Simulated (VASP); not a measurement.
# TlInTe2 (I4/mcm) in VASP: single point with PBE+D3(BJ)

Aim: the single point of TlInTe2 with PBE+D3(BJ).

All numbers are computed with VASP 6.6.1; they aren't measurements. Logs are shortened: lines on timing, memory, paths and dates and some standing lists are left out, and cuts for length are marked.

## 1. The cell of the first run

It takes space group I4/mcm (No. 140, tetragonal). Conventional cell: a = 8.494 Å, b = 8.494 Å, c = 7.181 Å, α = 90.00°, β = 90.00°, γ = 90.00°. Within 4.7 Å of Tl (site symmetry 422) lie 2 Tl at 3.59 Å and 8 Te at 3.59 Å and 4 In at 4.25 Å. In (site symmetry -42m) has 4 Te at 2.82 Å and 2 In at 3.59 Å within 3.7 Å. Within 3.7 Å of Te (site symmetry m2m) lie 2 In at 2.82 Å and 4 Tl at 3.59 Å.

## 2. Single point, PBE+D3(BJ)

INCAR reads:

```
SYSTEM = TlInTe2
ALGO = Fast
EDIFF = 1E-7
ENCUT = 520
GGA = PE
ISIF = 2
ISMEAR = 0
ISYM = 0
IVDW = 12
LASPH = .TRUE.
LCHARG = .FALSE.
LREAL = Auto
LWAVE = .FALSE.
NBANDS = 90
NELM = 100
PREC = Accurate
SIGMA = 0.1
```

KPOINTS reads:

```
Automatic mesh
0
Gamma
  2 2 2
  0.5 0.5 0.5
```

POSCAR reads:

```
TlInTe2
1.0
    0.0000000000      0.0000000000      7.1810000000
    8.4940000000      0.0000000000      0.0000000000
    0.0000000000      8.4940000000      0.0000000000
Tl In Te
4 4 8
Direct
    0.2500000000      0.0000000000      0.0000000000
    0.7500000000      0.5000000000      0.5000000000
    0.7500000000      0.0000000000      0.0000000000
    0.2500000000      0.5000000000      0.5000000000
    0.2500000000      0.0000000000      0.5000000000
    0.7500000000      0.5000000000      0.0000000000
    0.2500000000      0.5000000000      0.0000000000
    0.7500000000      0.0000000000      0.5000000000
    0.0000000000      0.1813000000      0.6813000000
    0.5000000000      0.6813000000      0.1813000000
    0.0000000000      0.3187000000      0.1813000000
    0.5000000000      0.8187000000      0.6813000000
    0.5000000000      0.3187000000      0.8187000000
    0.0000000000      0.8187000000      0.3187000000
    0.5000000000      0.1813000000      0.3187000000
    0.0000000000      0.6813000000      0.8187000000
```

Potentials or basis: VASP PAW PBE potentials, release 64 (Tl_d, In_d, Te).

Command:

```bash
$ cat potpaw_PBE.64/Tl_d/POTCAR potpaw_PBE.64/In_d/POTCAR potpaw_PBE.64/Te/POTCAR > POTCAR
$ mpirun -np 1 vasp_std > vasp.out
```

OUTCAR:

```text
SYSTEM = TlInTe2
   EDIFF = 1E-7
   ENCUT = 520
   GGA = PE
   ISIF = 2
   ISMEAR = 0
   ISYM = 0
   IVDW = 12
   LASPH = .TRUE.
   LREAL = Auto
   NELM = 100
   PREC = Accurate
 IVDW          = 12

 ion  position               nearest neighbor table
   1  0.250  0.000  0.000-   3 3.59   3 3.59  10 3.59  11 3.59  12 3.59  13 3.59  14 3.59  15 3.59
                            16 3.59   9 3.59
   2  0.750  0.500  0.500-   4 3.59   4 3.59  10 3.59  11 3.59  12 3.59  13 3.59  14 3.59  15 3.59
                            16 3.59   9 3.59
   3  0.750  0.000  0.000-   1 3.59   1 3.59  10 3.59  11 3.59  12 3.59  13 3.59  14 3.59  15 3.59
                            16 3.59   9 3.59
   4  0.250  0.500  0.500-   2 3.59   2 3.59  10 3.59  11 3.59  12 3.59  13 3.59  14 3.59  15 3.59
                            16 3.59   9 3.59
   5  0.250  0.000  0.500-   9 2.82  12 2.82  14 2.82  15 2.82   8 3.59   8 3.59
   6  0.750  0.500  0.000-  10 2.82  11 2.82  13 2.82  16 2.82   7 3.59   7 3.59
   7  0.250  0.500  0.000-  10 2.82  11 2.82  13 2.82  16 2.82   6 3.59   6 3.59
   8  0.750  0.000  0.500-   9 2.82  12 2.82  14 2.82  15 2.82   5 3.59   5 3.59
   9  0.000  0.181  0.681-   5 2.82   8 2.82   3 3.59   4 3.59   1 3.59   2 3.59
  10  0.500  0.681  0.181-   6 2.82   7 2.82   3 3.59   4 3.59   1 3.59   2 3.59
  11  0.000  0.319  0.181-   6 2.82   7 2.82   3 3.59   4 3.59   1 3.59   2 3.59
  12  0.500  0.819  0.681-   5 2.82   8 2.82   3 3.59   4 3.59   1 3.59   2 3.59
  13  0.500  0.319  0.819-   6 2.82   7 2.82   3 3.59   4 3.59   1 3.59   2 3.59
  14  0.000  0.819  0.319-   5 2.82   8 2.82   3 3.59   4 3.59   1 3.59   2 3.59
  15  0.500  0.181  0.319-   5 2.82   8 2.82   3 3.59   4 3.59   1 3.59   2 3.59
  16  0.000  0.681  0.819-   6 2.82   7 2.82   3 3.59   4 3.59   1 3.59   2 3.59

IMPORTANT INFORMATION: All symmetrisations will be switched off!
NOSYMM: (Re-)initialisation of all symmetry stuff for point group C_1.

----------------------------------------------------------------------------------------

                                     Primitive cell

  volume of cell :     518.0950

  direct lattice vectors                    reciprocal lattice vectors
     0.000000000  0.000000000  7.181000000     0.000000000  0.000000000  0.139256371
     8.494000000  0.000000000  0.000000000     0.117730162  0.000000000  0.000000000
     0.000000000  8.494000000  0.000000000     0.000000000  0.117730162  0.000000000

  length of vectors
     7.181000000  8.494000000  8.494000000     0.139256371  0.117730162  0.117730162

  position of ions in fractional coordinates (direct lattice)
     0.250000000  0.000000000  0.000000000
     0.750000000  0.500000000  0.500000000
     0.750000000  0.000000000  0.000000000
     0.250000000  0.500000000  0.500000000
     0.250000000  0.000000000  0.500000000
     0.750000000  0.500000000  0.000000000
[... 8 lines left out ...]
     0.500000000  0.181300000  0.318700000
     0.000000000  0.681300000  0.818700000

  ion indices of the primitive-cell ions
   primitive index   ion index
                 1           1
                 2           2
                 3           3
                 4           4
                 5           5
                 6           6
[... 8 lines left out ...]
                15          15
                16          16

----------------------------------------------------------------------------------------

 KPOINTS: Automatic mesh

Automatic generation of k-mesh.
 Grid dimensions read from file:
 generate k-points for:    2    2    2

 Generating k-lattice:

  Cartesian coordinates                     Fractional coordinates (reciprocal lattice)
     0.000000000  0.000000000  0.069628185     0.500000000  0.000000000  0.000000000
     0.058865081  0.000000000  0.000000000     0.000000000  0.500000000  0.000000000
     0.000000000  0.058865081  0.000000000     0.000000000  0.000000000  0.500000000

  Length of vectors
     0.069628185  0.058865081  0.058865081

  Shift w.r.t. Gamma in fractional coordinates (k-lattice)
     0.500000000  0.500000000  0.500000000

 Subroutine IBZKPT returns following result:
 ===========================================

 Found      4 irreducible k-points:

 Following reciprocal coordinates:
            Coordinates               Weight
  0.250000  0.250000  0.250000      2.000000
  0.250000 -0.250000  0.250000      2.000000
  0.250000 -0.250000 -0.250000      2.000000
  0.250000  0.250000 -0.250000      2.000000
   k-points           NKPTS =      4   k-points in BZ     NKDIM =      4   number of bands    NBANDS=     90
   number of dos      NEDOS =    301   number of ions     NIONS =     16
   total plane-waves  NPLWV = 221184
   dimension x,y,z NGX =    54 NGY =   64 NGZ =   64
   dimension x,y,z NGXF=   108 NGYF=  128 NGZF=  128
   ions per type =               4   4   8
   NGX,Y,Z   is equivalent  to a cutoff of  12.50, 12.53, 12.53 a.u.
   NGXF,Y,Z  is equivalent  to a cutoff of  25.00, 25.05, 25.05 a.u.
 SYSTEM =  TlInTe2
   PREC   = accura    normal or accurate (medium, high low for compatibility)
   ISTART =      0    job   : 0-new  1-cont  2-samecut
   ICHARG =      2    charge: 1-file 2-atom 10-const
   ISPIN  =      1    spin polarized calculation?
   LNONCOLLINEAR =      F non collinear calculations
   LSORBIT =      F    spin-orbit coupling
   LASPH  =      T    aspherical Exc in radial PAW
   ENCUT  =  520.0 eV  38.22 Ry    6.18 a.u.  13.35 15.79 15.79*2*pi/ulx,y,z
   NELM   =    100;   NELMIN=  2; NELMDL= -5     # of ELM steps
   EDIFF  = 0.1E-06   stopping-criterion for ELM
   LREAL  =      T    real-space projection
   EDIFFG = 0.1E-05   stopping-criterion for IOM
   NSW    =      0    number of steps for IOM
   IBRION =     -1    ionic relax: 0-MD 1-quasi-New 2-CG
   NFREE  =      0    steps in history (QN), initial steepest desc. (CG)
   ISIF   =      2    stress and relaxation
   ISYM   =      0    0-nonsym 1-usesym 2-fastsym
   POTIM  = 0.5000    time-step for ionic-motion
   TEBEG  =    0.0;   TEEND  =   0.0 temperature during run
   PSTRESS=    0.0 pullay stress
   NELECT =     152.0000    total number of electrons
   NUPDOWN=      -1.0000    fix difference up-down
   EMIN   =  10.00;   EMAX   =-10.00  energy-range for DOS
   EFERMI =   0.00;   METHOD = LEGACY
   ISMEAR =     0;   SIGMA  =   0.10  broadening in eV -4-tet -1-fermi 0-gaus
   EFERMI_NEDOS =   21; number of points for ismear=-14 and -15
   IALGO  =     68    algorithm
   IMIX   =      4    mixing-type and parameters
     AMIX     =   0.40;   BMIX     =  1.00
     AMIX_MAG =   1.60;   BMIX_MAG =  1.00
  volume/ion in A,a.u.               =      32.38       218.52
  Fermi-wavevector in a.u.,A,eV,Ry     =   1.087810  2.055662 16.100178  1.183330
  Thomas-Fermi vector in A             =   2.223977
   LORBIT       =      0    0 simple, 1 ext, 2 COOP (PROOUT), +10 PAW based schemes
   GGA     = PE    functional components
   LHFCALC =     F    Hartree Fock is set to
   AEXX    =    0.0000 exact exchange contribution
   IVDW    =    12    specifies the selected vdW correction
   LEPSILON=     F    determine dielectric tensor
   LRPA    =     F    only Hartree local field effects (RPA)
 non-spin polarized calculation
 RMM-DIIS sequential band-by-band and
 Gauss-broadening in eV      SIGMA  =   0.10
  energy-cutoff  :      520.00
  volume of cell :      518.10
 maximum number of plane-waves:     13969
 NGX is ok and might be reduce to    54
   NGX = 27   NGY = 31   NGZ = 31

 number of electron     152.0000088 magnetization

 Free energy of the ion-electron system (eV)
  ---------------------------------------------------
  ext. energy  EPLUGINS =         0.00000000
  ---------------------------------------------------
  free energy    TOTEN  =       -50.10380682 eV

  energy without entropy =      -50.10380682  energy(sigma->0) =      -50.10380682

 E-fermi :   5.5378     XC(G=0):  -9.2741

 val. band max:        5.0329598902   @ k =   0.2500  -0.2500  -0.2500
 cond. band min:       6.6223574862   @ k =   0.2500   0.2500  -0.2500
 fundamental gap:      1.5893975960
 Fermi energy:         5.5377950077

 k-point     1 :       0.2500    0.2500    0.2500
  band No.  band energies     occupation
      1      -9.2597      2.00000
      2      -9.2581      2.00000
      3      -9.2580      2.00000
      4      -9.2563      2.00000
      5      -9.1843      2.00000
      6      -9.1841      2.00000
[... 80 lines left out ...]
     87       8.9834      0.00000
     88       9.0719      0.00000

 k-point     2 :       0.2500   -0.2500    0.2500
  band No.  band energies     occupation
      1      -9.2597      2.00000
      2      -9.2581      2.00000
      3      -9.2580      2.00000
      4      -9.2563      2.00000
      5      -9.1843      2.00000
      6      -9.1841      2.00000
[... 80 lines left out ...]
     87       8.9898      0.00000
     88       9.0873      0.00000

 k-point     3 :       0.2500   -0.2500   -0.2500
  band No.  band energies     occupation
      1      -9.2597      2.00000
      2      -9.2581      2.00000
      3      -9.2580      2.00000
      4      -9.2563      2.00000
      5      -9.1843      2.00000
      6      -9.1841      2.00000
[... 80 lines left out ...]
     87       8.9866      0.00000
     88       9.0743      0.00000

 k-point     4 :       0.2500    0.2500   -0.2500
  band No.  band energies     occupation
      1      -9.2597      2.00000
      2      -9.2581      2.00000
      3      -9.2580      2.00000
      4      -9.2563      2.00000
      5      -9.1843      2.00000
      6      -9.1841      2.00000
[... 80 lines left out ...]
     87       8.9858      0.00000
     88       9.0607      0.00000
 [bands above 88 left out]

------------------------ aborting loop because EDIFF is reached ----------------------------------------

 Edisp (eV)   -5.86563

 E8    (eV) :    -2.8409

  FORCE on cell =-STRESS in cart. coord.  units (eV):
  Direction    XX          YY          ZZ          XY          YZ          ZX
  --------------------------------------------------------------------------------------
  -------------------------------------------------------------------------------------
  Total       0.36923     0.36964     1.03322    -0.00045     0.00005     0.00002
  in kB       1.14181     1.14310     3.19518    -0.00138     0.00014     0.00005
  external pressure =        1.83 kB  Pullay stress =        0.00 kB

 VOLUME and BASIS-vectors are now :
 -----------------------------------------------------------------------------
  energy-cutoff  :      520.00
  volume of cell :      518.10
      direct lattice vectors                 reciprocal lattice vectors
     0.000000000  0.000000000  7.181000000     0.000000000  0.000000000  0.139256371
     8.494000000  0.000000000  0.000000000     0.117730162  0.000000000  0.000000000
     0.000000000  8.494000000  0.000000000     0.000000000  0.117730162  0.000000000

 POSITION                                       TOTAL-FORCE (eV/Angst)
 -----------------------------------------------------------------------------------
      0.00000      0.00000      1.79525        -0.000006      0.000019      0.000002
      4.24700      4.24700      5.38575         0.000012      0.000002      0.000008
      0.00000      0.00000      5.38575        -0.000004      0.000001      0.000000
      4.24700      4.24700      1.79525         0.000013     -0.000009     -0.000002
      0.00000      4.24700      1.79525        -0.000016      0.000002     -0.000013
      4.24700      0.00000      5.38575         0.000003      0.000008     -0.000008
[... 8 lines left out ...]
      1.53996      2.70704      3.59050         0.185506     -0.185507     -0.000000
      5.78696      6.95404      0.00000         0.185504     -0.185511     -0.000008
 -----------------------------------------------------------------------------------
    total drift:                                0.000041      0.000032     -0.000006

  FREE ENERGIE OF THE ION-ELECTRON SYSTEM (eV)
  ---------------------------------------------------
  free  energy   TOTEN  =       -55.9694336298 eV

  energy  without entropy=      -55.9694336298  energy(sigma->0) =      -55.96943363
```

Run time: 7.7 min. Hardware: 1 thread of Intel Xeon Platinum 8375C at 2.90GHz (Ice Lake), shared host; peak memory 0.55 GiB.

What came out:

```yaml
Free_energy: -55.9694 eV
Pressure: 0.2 GPa
Largest_force: 0.262 eV/Å
Band_gap_on_the_k_mesh: 1.59 eV
Dispersion_energy_per_atom: -0.367 eV
```

Forces in eV/Å, atoms in the order of the input:
```
Tl   0.000  0.000  0.000
Tl   0.000  0.000  0.000
Tl   0.000  0.000  0.000
Tl   0.000  0.000  0.000
In   0.000  0.000  0.000
In   0.000  0.000  0.000
In   0.000  0.000  0.000
In   0.000  0.000  0.000
Te   0.185  0.185  0.000
Te   0.185  0.185  0.000
Te  -0.186  0.186  0.000
Te  -0.186  0.185  0.000
Te  -0.186 -0.186  0.000
Te  -0.185 -0.186  0.000
Te   0.186 -0.186  0.000
Te   0.186 -0.186  0.000
```

Caveat: spin-orbit coupling is left out, which moves the levels of the heavy elements; a shifted mesh leaves out Γ, where band edges can lie. A k mesh can miss the band edges.
